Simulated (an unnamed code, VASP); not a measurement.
## TaC (Tantalcarbide): VASP beside the unnamed code

Aim: how closely do two programs agree when they are given the same cell, functional and k mesh?

Program: the unnamed code. Level of theory: plane waves, with VASP 6.6.1 beside it; relaxation of cell and atoms at PBEsol. Results are calculated unless marked as measured.

## 1. The starting structure

The structure is cubic, space group Fm-3m (No. 225). The conventional cell has a = 4.444 Å, b = 4.444 Å, c = 4.444 Å, α = 90.00°, β = 90.00°, γ = 90.00°. Nearest to Ta lie 6 C at 2.22 Å. C has 6 Ta at 2.22 Å nearest. Farther neighbours are not listed.

## 2. The unnamed code: relaxation of cell and atoms, PBEsol

The unnamed code runs on its default PAW (the set named soft_2) files.

The relaxed volume is the usual yardstick between codes: its relative difference is about their pressure difference at one cell divided by the bulk modulus.

The input, input.yaml:

```yaml
crystal:
  lattice:
    - [0.0, 2.2218427418, 2.2218427418]
    - [2.2218427418, 0.0, 2.2218427418]
    - [2.2218427418, 2.2218427418, 0.0]
  atoms:
    - { symbol: Ta, position: [0.0, 0.0, 0.0] }
    - { symbol: C, position: [0.5, 0.5, 0.5] }
hamiltonian:
  xc: pbesol
  pseudopotentials: { kind: paw }
kpoints:
  mp_grid: { grid: [18, 18, 18] }
scf:
  occupations: { method: methfessel_paxton, width: 0.15 }
relax:
  f_tol: 0.01
  max_steps: 60
  cell: { stress_tol: 0.05 }
output:
  forces: true
  stress: true
```

Run with:

```bash
dft run input.yaml --threads 4 --pin off --max-ram 9216MiB --backend cpu --events-out ev --progress --plain --runs-dir out
```

Numbers of over 12 decimals in the logs are rounded to 6 here.

The program printed:

```text
Engine: dft, aarch64-unknown-linux-gnu
Pseudopotentials: kind: paw
Pseudopotential: Ta, paw, valence charge 13, recommended cutoff 420 eV (normal), Ta.paw
Pseudopotential: C, paw, valence charge 4, recommended cutoff 420 eV (normal), C.paw
Functional definition: PBEsol
  exchange = pbesol_x
  correlation = pbesol_c
Crystal: 2 atoms, lattice volume = 21.937 Å³
Basis set: ecut = 420 eV, 411 PW (Γ), exchange–correlation on 48×48×48 points (8 copies of the dense FFT grid, shifted against one another)
Bands: 13, of which v1, the nominal top of the filled ones, is band 9 counted from 1 (8 counted from 0)
Symmetry: 48 space group operations
Space group: Fm-3m (ITA 225), of the structure as read, at distance tolerance 2.8e-5 Å
k-points: 195 of 5832
Non-local potential: Ta, projectors of the file, l = 0: 3, l = 1: 2, l = 2: 2, l = 3: 1
Non-local potential: C, projectors of the file, l = 0: 2, l = 1: 2, l = 2: 1
PAW form: soft (Blöchl's): semilocal exchange-correlation on the pseudo side does not see the compensation charge
PAW frozen core: Ta, regenerated for the run's functional, and the local potential with it (the file was generated under x = pbe(κ = 0.804, μ = 0.219515), c = pbe(β = 0.066725))
PAW frozen core: C, regenerated for the run's functional, and the local potential with it (the file was generated under x = pbe(κ = 0.804, μ = 0.219515), c = pbe(β = 0.066725))
PAW one-centre angular grid: Ta, 590 points (default); XC on 64 Gauss nodes
PAW one-centre angular grid: C, 110 points (default); XC on 64 Gauss nodes
Initial density: superposition of atomic densities (neutral atoms: chi_scale 0, normalization atom), corrected by the library's trained network
Initial wavefunctions: pseudopotential atomic-orbital guess
Functional: x = pbesol(κ = 0.804, μ = 0.123457), c = pbesol(β = 0.046)
SCF iter   1: F=—  HF=-10054.544401 eV  |F-HF|=—  |Δ(HF+E_count)|=         —  Δρ=8.81e-3  dr2=2.03e-2  ethr=1.77e-3  ⟨swp⟩=5.3  Hψ=12913  notcnv=0
preconditioner: auto → none  [metal: Δε(μ)=0.007 eV  Ē_g=10.342 eV  σ=0.150 eV  W_gap=0.04  n_scr=8 (ndim 8)  ℏωp=23.8 eV  f_vac=0.000  D(μ)=1.12/eV (n_scr^D=14)  sad-step TF]
SCF iter   2: F=—  HF=-10054.541760 eV  |F-HF|=—  |Δ(HF+E_count)|=   2.64e-3  S|Δr|=    0.00e0  Δρ=5.76e-3  dr2=9.19e-3  ethr=1.20e-4  ⟨swp⟩=1.0  Hψ=4095  notcnv=0
SCF iter   3: F=—  HF=-10054.539657 eV  |F-HF|=—  |Δ(HF+E_count)|=   2.10e-3  S|Δr|=    0.00e0  Δρ=6.15e-4  dr2=4.35e-5  ethr=5.41e-5  ⟨swp⟩=2.1  Hψ=3118  notcnv=0
SCF iter   4: F=—  HF=-10054.539632 eV  |F-HF|=—  |Δ(HF+E_count)|=   2.46e-5  S|Δr|=    0.00e0  Δρ=1.36e-4  dr2=2.17e-6  ethr=2.56e-7  ⟨swp⟩=2.5  Hψ=4256  notcnv=0
SCF iter   5: F=-10054.539632 eV  HF=-10054.539632 eV  |F-HF|=3.76e-8  |Δ(HF+E_count)|=   5.89e-7  S|Δr|=    0.00e0  Δρ=1.73e-5  dr2=5.12e-8  ethr=5.88e-10  ⟨swp⟩=3.5  Hψ=9837  notcnv=0
SCF 1 converged in 5 iterations: F = -10054.539632 eV  dr2 = 5.12e-8
  greatest PAW one-centre occupation: 1.000 electrons in one spin orbital (limit 2), on the Ta atom at site 0 (counted from 0), in its partial waves of l = 0
relax step   1: F+E_penalty+E_count = -10054.53963156 eV  Δ(F+E_penalty+E_count) = +0.000e0 eV  max|allowed force component| = 3.155e-30 eV/Å  Δτ_max = 0.0000 Å  P = -0.855 GPa  Ω = 21.937 Å³  (5 SCF iters, dr2 threshold 1.00e-7 eV, accepted)
[...]
relax step   2: F+E_penalty+E_count = -10054.53989026 eV  Δ(F+E_penalty+E_count) = -2.587e-4 eV  max|allowed force component| = 1.676e-30 eV/Å  Δτ_max = 0.0000 Å  P = +0.500 GPa  Ω = 21.851 Å³  energy of the carried Pulay correction = +1.627e-4 eV  (4 SCF iters, dr2 threshold 2.00e-7 eV, accepted)
[...]
relax step   3: F+E_penalty+E_count = -10054.53987915 eV  Δ(F+E_penalty+E_count) = +1.110e-5 eV  max|allowed force component| = 1.413e-30 eV/Å  Δτ_max = 0.0000 Å  P = -0.001 GPa  Ω = 21.883 Å³  energy of the carried Pulay correction = +1.028e-4 eV  (3 SCF iters, dr2 threshold 2.00e-7 eV, accepted)
[...]
relax step   4: F+E_penalty+E_count = -10054.53979721 eV  Δ(F+E_penalty+E_count) = +8.195e-5 eV  max|allowed force component| = 3.287e-31 eV/Å  Δτ_max = 0.0000 Å  P = -0.007 GPa  Ω = 21.883 Å³  stress off target by 7.35e-3 GPa  SCF on the basis re-selected at this cell (its energy is not comparable with the rows above)  (4 SCF iters)
basis re-selected at this cell: Δ(F+E_penalty+E_count) = +8.195e-5 eV, ΔP = -0.006 GPa vs the last step (what re-selecting the basis moved, of the pressure what is left beyond the Pulay correction that the steps carried, after the strain that the cell walked since its last selection, with what the two solves' SCF thresholds leave and, on support functions, any second-order correction that the steps lacked; it is no m [...]
SCF converged after 4 iterations
Stability not checked: this state was not tested for a lower state beside it, because cold or Methfessel-Paxton smearing, or corrected tetrahedra, fill the levels in a way that the test cannot read (fill_not_monotonic; see scf.lower_state_search)
Free energy (F): -10054.539797 eV
Harris-Foulkes:  -10054.539797 eV  (|F-HF|=9.09e-12)
Internal energy: -10054.537470 eV  (E = F + TS)
E sigma→0 (E₀):  -10054.539215 eV
Entropy (-TS):   -0.002328 eV (-1.164 meV/atom)
Fermi energy:    20.061911 eV
--- Per-component energies (eV) ---
  E_band       = -62.691398
  E_kinetic    = 457.414074
  E_local      = -548.561344  (includes V_loc(G=0)·N_el)
  E_nonlocal   = 43.857242
  E_hartree    = 186.253767
  E_xc         = -266.506793
  E_vxc        = -265.514316  (∫ρ·V_xc dr)
  E_paw        = -8368.036676  (= ΣΔE_a)
  E_vpaw       = -122.394707  (= ΣTr[D̂ρ^β])
  E_aug_tail   = 0.000131  (compensation charges beyond the density's cutoff)
  E_ewald      = -1559.192617
  E_core_change = 0.234747  (= ΣΔE_core)
  E_smearing   = -0.002328  (= −TS)
  E_closure    = -0.000000  (closes the sum)
  Σ components = -10054.539797   (vs F -10054.539797, Δ=0.00e0)
--- Forces (eV/Å), atoms counted from 1 ---
  atom   1  Ta    -0.00000000     0.00000000    -0.00000000
  atom   2  C      0.00000000     0.00000000    -0.00000000
  max |Σ_I F_I| component: 9.37e-31 eV/Å
--- Stress (GPa, compression-positive) ---
       -0.007347      -0.000000      -0.000000
       -0.000000      -0.007347      -0.000000
        0.000000       0.000000      -0.007347
  P = ⅓ Tr σ = -0.0073 GPa (-0.073 kbar)
--- Relaxed structure (3 steps of the walk, 3 accepted, 1 SCFs on fresh bases) ---
  F+E_penalty+E_count = -10054.53979721 eV   max|allowed force component| = 3.287e-31 eV/Å   (the final SCF, on the basis selected at the relaxed cell)
  cell:  # Å, volume = 21.8825 Å³
    - [0, 2.220014, 2.220014]
    - [2.220014, 0, 2.220014]
    - [2.220014, 2.220014, 0]
  atoms:
    - { symbol: Ta, position: [0, 0, 0] }
    - { symbol: C, position: [0.5, 0.5, 0.5] }
```

Wall time 2.5 s (4 threads of Arm Neoverse V2, shared host); peak memory 0.36 GiB; 8.4 s of CPU time.

## 3. VASP: relaxation of cell and atoms, PBEsol

The same cell, functional, mesh and smearing now go to VASP, with its own data sets and cutoff.

Lines of VASP's logs that name or quote its potential files are left out.

The input, INCAR:

```
SYSTEM = TaC
PREC = Accurate
ENCUT = 520
EDIFF = 1E-07
NELM = 100
ISMEAR = 1
SIGMA = 0.15
LREAL = .FALSE.
ALGO = Normal
GGA = PS
NBANDS = 13
LASPH = .TRUE.
LORBIT = 11
LWAVE = .FALSE.
LCHARG = .FALSE.
KPAR = 4
IBRION = 2
NSW = 50
ISIF = 3
EDIFFG = -0.005
```

The input, POSCAR:

```
TaC
1.0
    0.0000000000      2.2218427418      2.2218427418
    2.2218427418      0.0000000000      2.2218427418
    2.2218427418      2.2218427418      0.0000000000
Ta C
1 1
Direct
    0.0000000000      0.0000000000      0.0000000000
    0.5000000000      0.5000000000      0.5000000000
```

The input, KPOINTS:

```
Automatic mesh
0
Gamma
18 18 18
0 0 0
```

Potentials, in the order of the species: Ta_pv and C (PBE family, release 64).

Run with:

```bash
mpirun -np 4 vasp_std
```

The program printed:

```text
[banner, memory and clock lines left out]
running    4 mpi-ranks, on    1 nodes
 distrk:  each k-point on    1 cores,    4 groups
 distr:  one band on    1 cores,    1 groups

 POSCAR found type information on POSCAR TaC
 POSCAR found :  2 types and       2 ions
|                                                                             |
|               ----> ADVICE to this user running VASP <----                  |
|                                                                             |
|     You enforced a specific xc type in the INCAR file but a different       |
|     [... a line on the potential file left out ...]
|     I HOPE YOU KNOW WHAT YOU ARE DOING!                                     |
|                                                                             |

 LDA part: xc-table for (Slater+PW92), standard interpolation
 POSCAR, INCAR and KPOINTS ok, starting setup
 FFT: planning ... GRIDC
 FFT: planning ... GRID_SOFT
 FFT: planning ... GRID
 WAVECAR not read
 entering main loop
       N       E                     dE             d eps       ncg     rms          rms(c)
DAV:   2    -0.239440814043E+02   -0.10384E+03   -0.99024E+02  6188   0.298E+02
DAV:   3    -0.267533409927E+02   -0.28093E+01   -0.27849E+01  6111   0.446E+01
DAV:   4    -0.267732786636E+02   -0.19938E-01   -0.19929E-01  5696   0.400E+00
DAV:   5    -0.267734040959E+02   -0.12543E-03   -0.12543E-03  6093   0.293E-01    0.252E+01
DAV:   6    -0.235910907452E+02    0.31823E+01   -0.83565E+00  5882   0.260E+01    0.952E+00
DAV:   7    -0.235521109644E+02    0.38980E-01   -0.41258E-01  5930   0.493E+00    0.607E+00
DAV:   8    -0.235229791610E+02    0.29132E-01   -0.10294E-01  5985   0.243E+00    0.108E+00
DAV:   9    -0.235183837714E+02    0.45954E-02   -0.13047E-02  5915   0.724E-01    0.123E-01
DAV:  10    -0.235183539662E+02    0.29805E-04   -0.83751E-04  6364   0.348E-01    0.498E-02
DAV:  11    -0.235182886338E+02    0.65332E-04   -0.10484E-04  5955   0.977E-02    0.115E-02
DAV:  12    -0.235182882927E+02    0.34108E-06   -0.16038E-05  6185   0.337E-02    0.462E-03
DAV:  13    -0.235182877503E+02    0.54245E-06   -0.45734E-07  6040   0.648E-03    0.410E-03
DAV:  14    -0.235182877211E+02    0.29168E-07   -0.12355E-07  3186   0.265E-03
   1 F= -.23518288E+02 E0= -.23517505E+02  d E =-.235183E+02
 curvature:   0.00 expect dE= 0.000E+00 dE for cont linesearch  0.000E+00
 trial: gam= 0.00000 g(F)=  0.136E-60 g(S)=  0.356E-07 ort = 0.000E+00 (trialstep = 0.100E+01)
 search vector abs. value=  0.357E-07
 reached required accuracy - stopping structural energy minimisation
```

From OUTCAR (step 3):

```text
ion  position               nearest neighbor table
   1  0.000  0.000  0.000-   2 2.22   2 2.22   2 2.22   2 2.22   2 2.22   2 2.22
   2  0.500  0.500  0.500-   1 2.22   1 2.22   1 2.22   1 2.22   1 2.22   1 2.22

  LATTYP: Found a face centered cubic cell.
 ALAT       =     4.4436854836

 Subroutine GETGRP returns: Found 48 space group operations
 (whereof 48 operations were pure point group operations)

The static configuration has the point symmetry O_h .

 Found    195 irreducible k-points:

   k-points           NKPTS =    195   k-points in BZ     NKDIM =    195   number of bands    NBANDS=     13

   dimension x,y,z NGX =    24 NGY =   24 NGZ =   24
   dimension x,y,z NGXF=    48 NGYF=   48 NGZF=   48

   ENCUT  =  520.0 eV  38.22 Ry    6.18 a.u.   5.84  5.84  5.84*2*pi/ulx,y,z

   NELECT =      15.0000    total number of electrons

 k-points in reciprocal lattice and weights: Automatic mesh
   0.00000000  0.00000000  0.00000000       0.000
   0.05555556  0.00000000  0.00000000       0.001
   0.11111111  0.00000000  0.00000000       0.001
   0.16666667  0.00000000  0.00000000       0.001
   0.22222222  0.00000000  0.00000000       0.001
   0.27777778  0.00000000  0.00000000       0.001
   0.33333333  0.00000000  0.00000000       0.001
   0.38888889  0.00000000  0.00000000       0.001
   0.44444444  0.00000000  0.00000000       0.001
[...]
-0.27777778  0.44444444  0.22222222       0.004
  -0.27777778  0.50000000  0.22222222       0.002

 average (electrostatic) potential at core
       1 -34.9108       2 -46.8374

 E-fermi :   8.2986

 k-point     1 :       0.0000    0.0000    0.0000
  band No.  band energies     occupation
    ...
      6       6.9454      2.00000
      7       6.9454      2.00000
      8       7.8786      2.00055
      9       7.8786      2.00055
     10       7.8786      2.00055
     11       8.9658     -0.00000
     12       8.9658     -0.00000
     13      15.0199      0.00000

 k-point     2 :       0.0556    0.0000    0.0000
  band No.  band energies     occupation
    ...
      6       6.7754      2.00000
      7       6.7754      2.00000
      8       7.4972      2.00000
      9       7.4972      2.00000
     10       8.1768      1.98632
     11       9.6935     -0.00000
     12       9.6935     -0.00000
     13      15.1920      0.00000

 k-point     3 :       0.1111    0.0000    0.0000
  band No.  band energies     occupation
    ...
      5       5.5719      2.00000
      6       6.0514      2.00000
      7       6.0514      2.00000
      8       7.5538      2.00000
      9       7.5538      2.00000
     10       8.5589     -0.03411
     11      10.8824     -0.00000
     12      10.8824     -0.00000
     13      15.6539      0.00000

  Total       -0.0007016     -0.0007016     -0.0007016      0.0000000     -0.0000000      0.0000000
  in kB       -0.0512435     -0.0512435     -0.0512435      0.0000000     -0.0000000      0.0000000
  external PRESSURE =      -0.0512435 kB  Pullay stress =       0.0000000 kB

  energy-cutoff  :      520.00
  volume of cell :       21.94
      direct lattice vectors                 reciprocal lattice vectors
     0.000000000  2.221842742  2.221842742    -0.225038429  0.225038429  0.225038429
     2.221842742  0.000000000  2.221842742     0.225038429 -0.225038429  0.225038429
     2.221842742  2.221842742  0.000000000     0.225038429  0.225038429 -0.225038429

 POSITION                                       TOTAL-FORCE (eV/Angst)
 -----------------------------------------------------------------------------------
      0.00000      0.00000      0.00000         0.000000     -0.000000     -0.000000
      2.22184      2.22184      2.22184        -0.000000      0.000000      0.000000
 -----------------------------------------------------------------------------------
    total drift:                                0.000000     -0.000000     -0.000000

  FREE ENERGIE OF THE ION-ELECTRON SYSTEM (eV)
  ---------------------------------------------------
  free  energy   TOTEN  =       -23.5182877211 eV

  energy  without entropy=      -23.5159409526  energy(sigma->0) =      -23.51750546

 reached required accuracy - stopping structural energy minimisation

 total charge
# of ion       s       p       d       tot
------------------------------------------
    1        0.304   6.280   2.411   8.995
    2        0.860   1.578   0.000   2.438
--------------------------------------------------
tot          1.164   7.858   2.411  11.433

[... 3 further parts left out ...]
```

CONTCAR:

```
TaC
   1.00000000000000
     0.0000000000000000    2.2218427418000002    2.2218427418000002
     2.2218427418000002    0.0000000000000000    2.2218427418000002
     2.2218427418000002    2.2218427418000002    0.0000000000000000
  Ta              C
     1     1
Direct
     0.0000000000000000    0.0000000000000000    0.0000000000000000
     0.5000000000000000    0.5000000000000000    0.5000000000000000
```

This run has no spin polarisation. Its electron count is odd, so without a moment it is a metal by construction.

## 4. Comparison

Known differences besides the PAW data sets themselves: both relaxations stop at a tolerance, which leaves soft axes loose, and VASP keeps its plane-wave basis; the data sets hold 17 valence electrons in the unnamed code (default PAW (the set named soft_2) files) and 15 in VASP; the cutoff is 420 eV in the unnamed code and 520 eV in VASP; the unnamed code makes its cores anew for this functional, VASP keeps those of its PBE data sets; the unnamed code adds a Pulay correction to the stress that steers its cell, VASP none. Total energies have different zeros and are not compared.

The two programs side by side:

```csv
quantity,unnamed code,VASP,difference
volume (Å³),21.88,21.94,-0.25 %
"edge a after relaxation, in the typed setting (Å)",3.140,3.142,-0.08 %
```

The walks stopped with -0.01 GPa left in the unnamed code and -0.01 GPa in VASP; each walk ends within a tolerance, so the volume difference is uncertain by about these residues over the bulk modulus, most in soft cells.

## 5. Outcome

| Quantity | Value |
| --- | --- |
| difference in volume (relaxation of cell and atoms, PBEsol) | -0.25 % |

What this shows: The difference in volume is -0.25 % (relaxation of cell and atoms, PBEsol), within the 1.2 % picked in this series as the mark of a large difference, as far as the stopping tolerances let one tell. Differences of this kind measure data sets and numerical settings, not the functional's error against experiment.

[Lines on the potential files, build, host, timing and source positions are cut from VASP's logs without a mark.]

[Logs are printed without paths, hosts, clocks, repeated set-up lines and the standing remarks that a program may print on its own settings, such as how far it seeks lower states.]

[Hosts, paths, dates, database ids (printed as entryN), source tags and the programs' standing remarks are cut or masked in the printed files.]
